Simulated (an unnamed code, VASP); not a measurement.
# As2S3 (Orpiment): VASP beside the unnamed code

Wanted: the spread between two codes on one cell, functional and k mesh. The structure shown is the end of the unnamed-code relaxation below.

Main program and level: unnamed code; plane waves, with VASP 6.6.1 beside it; LDA.

## (1) Set-up

The structure is monoclinic, space group P2_1/c (No. 14). Conventional cell: a = 3.895 Å, b = 9.127 Å, c = 12.081 Å, α = 90.00°, β = 108.32°, γ = 90.00°. Nearest to As lie 3 S at 2.28 to 2.32 Å. Nearest to As lie 3 S at 2.25 to 2.32 Å. Nearest to S lie 2 As at 2.25 to 2.28 Å. S has 2 As at 2.28 to 2.32 Å nearest. Nearest to S lie 2 As at 2.32 Å. Farther neighbours and most contacts between anions are not listed.

## (2) the unnamed code: relaxation, LDA

The unnamed code runs on its default PAW (the set named soft_2) files.

This run makes the geometry at which the two programs are then compared.

The input, input.yaml:

```yaml
crystal:
  lattice:
    - [3.910247235, 0.0, -0.0045227305]
    - [0.0, 9.1365300608, 0.0]
    - [-3.7973191961, 0.0, 11.4172385298]
  atoms:
    - { symbol: As, position: [0.3796197376, 0.1878184864, 0.2607841152] }
    - { symbol: As, position: [0.6203802624, 0.6878184864, 0.2392158848] }
    - { symbol: As, position: [0.6203802624, 0.8121815136, 0.7392158848] }
    - { symbol: As, position: [0.3796197376, 0.3121815136, 0.7607841152] }
    - { symbol: As, position: [0.1066137479, 0.3256867392, 0.4862443306] }
    - { symbol: As, position: [0.8933862521, 0.8256867392, 0.0137556694] }
    - { symbol: As, position: [0.8933862521, 0.6743132608, 0.5137556694] }
    - { symbol: As, position: [0.1066137479, 0.1743132608, 0.9862443306] }
    - { symbol: S, position: [0.8961252066, 0.1135491133, 0.3982917544] }
    - { symbol: S, position: [0.1038747934, 0.6135491133, 0.1017082456] }
    - { symbol: S, position: [0.1038747934, 0.8864508867, 0.6017082456] }
    - { symbol: S, position: [0.8961252066, 0.3864508867, 0.8982917544] }
    - { symbol: S, position: [0.3403968352, 0.4075203336, 0.3441220558] }
    - { symbol: S, position: [0.6596031648, 0.9075203336, 0.1558779442] }
    - { symbol: S, position: [0.6596031648, 0.5924796664, 0.6558779442] }
    - { symbol: S, position: [0.3403968352, 0.0924796664, 0.8441220558] }
    - { symbol: S, position: [0.5764399088, 0.296568134, 0.1190243179] }
    - { symbol: S, position: [0.4235600912, 0.796568134, 0.3809756821] }
    - { symbol: S, position: [0.4235600912, 0.703431866, 0.8809756821] }
    - { symbol: S, position: [0.5764399088, 0.203431866, 0.6190243179] }
kpoints:
  mp_grid: { grid: [4, 2, 2] }
hamiltonian:
  xc: lda
scf:
  occupations: { method: fixed }
output:
  forces: true
  stress: true
  eigenvalues: true
basis:
  ecutwfc: 260.0
relax:
  adjacent_minimum: "off"
  f_tol: 0.001
  max_steps: 60
  cell: { stress_tol: 0.01, fix: [volume] }
```

Started as:

```
> dft run input.yaml --threads 16 --pin off --max-ram 61440MiB --backend cuda --events-out ev --progress --plain --runs-dir out --max-vram 78GiB
```

Numbers of over 12 decimals in the logs are rounded to 6 here.

Output:

```text
Warning: basis.ecutwfc = 260 eV is below the records' recommended 420 eV, and the density's cutoff is lower with it unless basis.ecutrho_ratio is high enough to keep the records' density cutoff: compare with a run at a higher cutoff
Engine: dft, aarch64-unknown-linux-gnu
Pseudopotentials: kind: paw
Pseudopotential: As, paw, valence charge 15, recommended cutoff 420 eV (normal), As.paw
Pseudopotential: S, paw, valence charge 6, recommended cutoff 420 eV (normal), S.paw
Functional definition: SPW92
  exchange = slater_x
  correlation = pw_c
device memory: the entry about to start is reckoned to put 16.4 GiB on a device that reports 116.1 GiB free (of which the cap on the GPU budget leaves the run 78.0 GiB)
GPU FFT provider: cuFFT
GPU libraries: cuBLAS 13.8.1, cuFFT 12.4.0, cuSOLVER 12.3.2
GPU matrix products: emulated (plane waves: as basis.precision tells), large ones in fixed point in workspaces of 1.00 GiB
[...]
Basis set: ecut = 260 eV, 3849 PW (Γ)
[...]
k-points: 12 of 16
[...]
- { symbol: S, position: [0.661034, 0.908615, 0.156116] }
    - { symbol: S, position: [0.661034, 0.591385, 0.656116] }
    - { symbol: S, position: [0.338966, 0.091385, 0.843884] }
    - { symbol: S, position: [0.577057, 0.297020, 0.118974] }
    - { symbol: S, position: [0.422943, 0.797020, 0.381026] }
    - { symbol: S, position: [0.422943, 0.702980, 0.881026] }
    - { symbol: S, position: [0.577057, 0.202980, 0.618974] }
```

It took 9.1 s on 1 × NVIDIA GB200 (shared by up to 2 runs) with 16 threads of Arm Neoverse V2, shared host; peak memory 1.1 GiB.

## (3) VASP: single point, LDA

The same cell, functional (in two slightly different forms) and mesh now go to VASP, with its own data sets.

Lines of VASP's logs that name or quote its potential files are left out.

The input, INCAR:

```
SYSTEM = As2S3
PREC = Accurate
ENCUT = 500
EDIFF = 1E-06
NELM = 120
ISMEAR = 0
SIGMA = 0.01
LREAL = .FALSE.
ALGO = Normal
GGA = PW92
NBANDS = 76
LORBIT = 11
LWAVE = .FALSE.
LCHARG = .FALSE.
ISIF = 2
LASPH = .TRUE.
GGA_COMPAT = .FALSE.
EFERMI = MIDGAP
KPAR = 4
```

The input, POSCAR:

```
As2S3
1.0
    3.8950864584      0.0000000000     -0.0047017701
    0.0000000000      9.1269552644      0.0000000000
   -3.7830535437      0.0000000000     11.4738544256
As S
8 12
Direct
    0.3752797853      0.1871547308      0.2604456830
    0.6247202147      0.6871547308      0.2395543170
    0.6247202147      0.8128452692      0.7395543170
    0.3752797853      0.3128452692      0.7604456830
    0.1029235412      0.3261442824      0.4863882272
    0.8970764588      0.8261442824      0.0136117728
    0.8970764588      0.6738557176      0.5136117728
    0.1029235412      0.1738557176      0.9863882272
    0.8949559345      0.1124640531      0.3982532065
    0.1050440655      0.6124640531      0.1017467935
    0.1050440655      0.8875359469      0.6017467935
    0.8949559345      0.3875359469      0.8982532065
    0.3389659865      0.4086147761      0.3438836948
    0.6610340135      0.9086147761      0.1561163052
    0.6610340135      0.5913852239      0.6561163052
    0.3389659865      0.0913852239      0.8438836948
    0.5770568949      0.2970195810      0.1189735367
    0.4229431051      0.7970195810      0.3810264633
    0.4229431051      0.7029804190      0.8810264633
    0.5770568949      0.2029804190      0.6189735367
```

The input, KPOINTS:

```
Automatic mesh
0
Gamma
4 2 2
0 0 0
```

PAW data sets: As and S (LDA family, release 64).

Started as:

```
> mpirun -np 4 vasp_std
```

Output:

```text
[banner, memory and clock lines left out]
running    4 mpi-ranks, on    1 nodes
 distrk:  each k-point on    1 cores,    4 groups
 distr:  one band on    1 cores,    1 groups

 POSCAR found type information on POSCAR AsS
 POSCAR found :  2 types and      20 ions
|                                                                             |
|               ----> ADVICE to this user running VASP <----                  |
|                                                                             |
|     You have a (more or less) 'large supercell' and for larger cells it     |
|     might be more efficient to use real-space projection operators.         |
|     Therefore, try LREAL= Auto in the INCAR file.                           |
|     Mind: For very accurate calculation, you might also keep the            |
|     reciprocal projection scheme (i.e. LREAL=.FALSE.).                      |
|                                                                             |

|                                                                             |
|               ----> ADVICE to this user running VASP <----                  |
|                                                                             |
|     You enforced a specific xc type in the INCAR file but a different       |
|     [... a line on the potential file left out ...]
|     I HOPE YOU KNOW WHAT YOU ARE DOING!                                     |
|                                                                             |

 LDA part: xc-table for (Slater(with rela. corr.)+PW92), standard interpolation
 POSCAR, INCAR and KPOINTS ok, starting setup
 FFT: planning ... GRIDC
 FFT: planning ... GRID_SOFT
 FFT: planning ... GRID
 WAVECAR not read
 entering main loop
       N       E                     dE             d eps       ncg     rms          rms(c)
DAV:   1     0.554852259124E+03    0.55485E+03   -0.46350E+04  1824   0.124E+03
DAV:   2    -0.492748549260E+02   -0.60413E+03   -0.57243E+03  2280   0.214E+02
DAV:   3    -0.102536253044E+03   -0.53261E+02   -0.52114E+02  2152   0.649E+01
DAV:   4    -0.104084751431E+03   -0.15485E+01   -0.15328E+01  2432   0.116E+01
DAV:   5    -0.104123227186E+03   -0.38476E-01   -0.38392E-01  2240   0.189E+00    0.264E+01
DAV:   6    -0.101877670805E+03    0.22456E+01   -0.38555E+00  2104   0.604E+00    0.179E+01
DAV:   7    -0.101742287411E+03    0.13538E+00   -0.19314E+00  2160   0.354E+00    0.236E+00
DAV:   8    -0.101711354727E+03    0.30933E-01   -0.12911E-01  2240   0.115E+00    0.111E+00
DAV:   9    -0.101708824532E+03    0.25302E-02   -0.26760E-02  2184   0.472E-01    0.357E-01
DAV:  10    -0.101708324941E+03    0.49959E-03   -0.28725E-03  2296   0.169E-01    0.152E-01
DAV:  11    -0.101708247565E+03    0.77376E-04   -0.49609E-04  2200   0.730E-02    0.582E-02
DAV:  12    -0.101708244003E+03    0.35618E-05   -0.75968E-05  2256   0.295E-02    0.423E-02
DAV:  13    -0.101708243769E+03    0.23428E-06   -0.10057E-05  2264   0.102E-02    0.185E-02
DAV:  14    -0.101708242510E+03    0.12592E-05   -0.38404E-06  1992   0.632E-03    0.671E-03
DAV:  15    -0.101708242567E+03   -0.57744E-07   -0.71959E-07  1320   0.233E-03
   1 F= -.10170824E+03 E0= -.10170824E+03  d E =0.000000E+00
```

OUTCAR, selected parts (step 3):

```text
ion  position               nearest neighbor table
   1  0.375  0.187  0.260-  13 2.28   9 2.28  17 2.32
   2  0.625  0.687  0.240-  14 2.28  10 2.28  18 2.32
   3  0.625  0.813  0.740-  15 2.28  11 2.28  19 2.32
   4  0.375  0.313  0.760-  16 2.28  12 2.28  20 2.32
   5  0.103  0.326  0.486-   9 2.25  13 2.32  20 2.32
   6  0.897  0.826  0.014-  10 2.25  14 2.32  19 2.32
   7  0.897  0.674  0.514-  11 2.25  15 2.32  18 2.32
   8  0.103  0.174  0.986-  12 2.25  16 2.32  17 2.32
   9  0.895  0.112  0.398-   5 2.25   1 2.28
  10  0.105  0.612  0.102-   6 2.25   2 2.28
  11  0.105  0.888  0.602-   7 2.25   3 2.28
  12  0.895  0.388  0.898-   8 2.25   4 2.28
  13  0.339  0.409  0.344-   1 2.28   5 2.32
  14  0.661  0.909  0.156-   2 2.28   6 2.32
  15  0.661  0.591  0.656-   3 2.28   7 2.32
  16  0.339  0.091  0.844-   4 2.28   8 2.32
  17  0.577  0.297  0.119-   8 2.32   1 2.32
  18  0.423  0.797  0.381-   7 2.32   2 2.32
  19  0.423  0.703  0.881-   6 2.32   3 2.32
  20  0.577  0.203  0.619-   5 2.32   4 2.32

  LATTYP: Found a simple monoclinic cell.
 ALAT       =     3.8950892962
 B/A-ratio  =     2.3431953854
 C/A-ratio  =     2.9446564507
 COS(beta)  =    -0.0085606770

 Subroutine GETGRP returns: Found  4 space group operations
 (whereof  2 operations were pure point group operations)

The static configuration has the point symmetry S_2 .
 The point group associated with its full space group is C_2h.

 Found     12 irreducible k-points:

   k-points           NKPTS =     12   k-points in BZ     NKDIM =     12   number of bands    NBANDS=     76

   dimension x,y,z NGX =    28 NGY =   70 NGZ =   90
   dimension x,y,z NGXF=    56 NGYF=  140 NGZF=  180

   ENCUT  =  500.0 eV  36.75 Ry    6.06 a.u.   7.10 16.64 22.03*2*pi/ulx,y,z

   NELECT =     112.0000    total number of electrons

 k-points in reciprocal lattice and weights: Automatic mesh
   0.00000000  0.00000000  0.00000000       0.062
   0.25000000  0.00000000 -0.00000000       0.125
   0.50000000  0.00000000 -0.00000000       0.062
   0.00000000  0.50000000  0.00000000       0.062
   0.25000000  0.50000000 -0.00000000       0.125
   0.50000000  0.50000000 -0.00000000       0.062
   0.00000000  0.00000000  0.50000000       0.062
   0.25000000  0.00000000  0.50000000       0.125
   0.50000000  0.00000000  0.50000000       0.062
   0.00000000  0.50000000  0.50000000       0.062
   0.25000000  0.50000000  0.50000000       0.125
   0.50000000  0.50000000  0.50000000       0.062

 average (electrostatic) potential at core
       1 -53.9349       2 -53.9349       3 -53.9349       4 -53.9349       5 -53.9890
       6 -53.9890       7 -53.9890       8 -53.9890       9 -87.3109      10 -87.3109
      11 -87.3109      12 -87.3109      13 -87.4009      14 -87.4009      15 -87.4009
      16 -87.4009      17 -87.2063      18 -87.2063      19 -87.2063      20 -87.2063

 E-fermi :   5.1606

 k-point     1 :       0.0000    0.0000    0.0000
  band No.  band energies     occupation
    ...
     52       3.6915      2.00000
     53       3.7155      2.00000
     54       3.9425      2.00000
     55       4.0501      2.00000
     56       4.3440      2.00000
     57       5.8391      0.00000
     58       6.1790      0.00000
     59       6.2593      0.00000
     60       6.3696      0.00000
     61       6.4940      0.00000
    ...

 k-point     2 :       0.2500    0.0000   -0.0000
  band No.  band energies     occupation
    ...
     52       3.7827      2.00000
     53       3.9086      2.00000
     54       3.9848      2.00000
     55       3.9945      2.00000
     56       4.4821      2.00000
     57       6.1695      0.00000
     58       6.5997      0.00000
     59       6.6814      0.00000
     60       6.8222      0.00000
     61       6.9920      0.00000
    ...

 k-point     3 :       0.5000    0.0000   -0.0000
  band No.  band energies     occupation
    ...
     52       3.4747      2.00000
     53       3.7367      2.00000
     54       4.0406      2.00000
     55       4.0649      2.00000
     56       4.4813      2.00000
     57       6.7061      0.00000
     58       6.7767      0.00000
     59       6.7934      0.00000
     60       7.1053      0.00000
     61       7.1416      0.00000
    ...

  Total        1.0990054      1.2552239      0.9222620      0.0000000      0.0000000     -0.0068207
  in kB        4.3184803      4.9323321      3.6239770      0.0000000      0.0000000     -0.0268017
  external PRESSURE =       4.2915965 kB  Pullay stress =       0.0000000 kB

  energy-cutoff  :      500.00
  volume of cell :      407.74
      direct lattice vectors                 reciprocal lattice vectors
     3.895086458  0.000000000 -0.004701770     0.256835930  0.000000000  0.084681576
     0.000000000  9.126955264  0.000000000     0.000000000  0.109565564  0.000000000
    -3.783053544  0.000000000 11.473854426     0.000105247  0.000000000  0.087189371

 POSITION                                       TOTAL-FORCE (eV/Angst)
 -----------------------------------------------------------------------------------
      0.47647      1.70815      2.98655        -0.014200     -0.012738     -0.044625
      1.52709      6.27163      2.74567         0.014200     -0.012738      0.044625
     -0.36443      7.41880      8.48260         0.014200      0.012738      0.044625
     -1.41506      2.85532      8.72348        -0.014200      0.012738     -0.044625
     -1.43914      2.97670      5.58026        -0.009546      0.010834      0.046909
      3.44270      7.54018      0.15196         0.009546      0.010834     -0.046909
      1.55117      6.15025      5.88889         0.009546     -0.010834     -0.046909
     -3.33066      1.58677     11.31719        -0.009546     -0.010834      0.046909
      1.97932      1.02645      4.56529         0.009126     -0.027030      0.011883
      0.02424      5.58993      1.16693        -0.009126     -0.027030     -0.011883
     -1.86728      8.10050      6.90386        -0.009126      0.027030     -0.011883
      0.08779      3.53702     10.30222         0.009126      0.027030      0.011883
      0.01937      3.72941      3.94408         0.005412      0.023157     -0.006808
      1.98419      8.29289      1.78815        -0.005412      0.023157      0.006808
      0.09266      5.39755      7.52507        -0.005412     -0.023157      0.006808
     -1.87216      0.83407      9.68100         0.005412     -0.023157     -0.006808
      1.79760      2.71088      1.36237         0.011215      0.018869      0.000980
      0.20596      7.27436      4.36985        -0.011215      0.018869     -0.000980
     -1.68557      6.41607     10.10678        -0.011215     -0.018869     -0.000980
     -0.09392      1.85259      7.09930         0.011215     -0.018869      0.000980
 -----------------------------------------------------------------------------------
    total drift:                               -0.000000      0.000000     -0.000000

  FREE ENERGIE OF THE ION-ELECTRON SYSTEM (eV)
  ---------------------------------------------------
  free  energy   TOTEN  =      -101.7082425673 eV

  energy  without entropy=     -101.7082425673  energy(sigma->0) =     -101.70824257

 total charge
# of ion       s       p       d       tot
------------------------------------------
    1        1.344   1.245   0.093   2.682
    2        1.344   1.245   0.093   2.682
    3        1.344   1.245   0.093   2.682
    4        1.344   1.245   0.093   2.682
    5        1.336   1.259   0.093   2.688
    6        1.336   1.259   0.093   2.688
    7        1.336   1.259   0.093   2.688
    8        1.336   1.259   0.093   2.688
    9        1.379   2.292   0.000   3.671
   10        1.379   2.292   0.000   3.671
   11        1.379   2.292   0.000   3.671
   12        1.379   2.292   0.000   3.671
   13        1.367   2.303   0.000   3.670
   14        1.367   2.303   0.000   3.670
   15        1.367   2.303   0.000   3.670
   16        1.367   2.303   0.000   3.670
   17        1.373   2.281   0.000   3.654
   18        1.373   2.281   0.000   3.654
   19        1.373   2.281   0.000   3.654
   20        1.373   2.281   0.000   3.654
--------------------------------------------------
tot         27.195  37.520   0.741  65.455

[... 3 further parts left out ...]
```

The run ends at a pressure of 0.43 GPa, with forces up to 0.049 eV/Å.

## (4) Comparison

Known differences besides the potentials themselves: fixed occupations in the unnamed code, narrow Gaussian smearing in VASP; the data sets hold 192 valence electrons in the unnamed code (on its default PAW (the set named soft_2) files) and 112 in VASP; the cutoff is 260 eV in the unnamed code and 500 eV in VASP; VASP's log shows a relativistic correction to its local exchange, the unnamed code's none; the unnamed code's log warns that its cutoff lies below the recommended one. Total energies have different zeros and are not compared.

The two programs side by side:

| quantity | unnamed code | VASP | difference |
| --- | --- | --- | --- |
| pressure (GPa) | 0.34 | 0.43 | -0.09 |
| gap on the k mesh (eV) | 1.348 | 1.357 | -0.009 |

A gap on the mesh is an upper bound, since the band edges may lie between its points.

## (5) What came out

```json
{
  "difference in gap on the k mesh (single point, LDA)": "-0.0088 eV"
}
```

The difference in gap on the k mesh is -0.0088 eV (single point, LDA), within the 0.08 eV picked in this series as the mark of a large difference. The data sets hold unlike numbers of valence electrons (192 in the unnamed code and 112 in VASP), so part of the differences may come from the potentials. How closely two codes agree says nothing of how well the functional describes the real material.

[Lines on the potential files, build, host, timing and source positions are cut from VASP's logs without a mark.]

[Logs are printed without paths, hosts, clocks, repeated set-up lines and the standing remarks that a program may print on its own settings, such as how far it seeks lower states.]

[Hosts, paths, dates, database ids (printed as entryN), source tags and the programs' standing remarks are cut or masked in the printed files.]

[VASP runs that did not converge can be left out without a line of their own.]
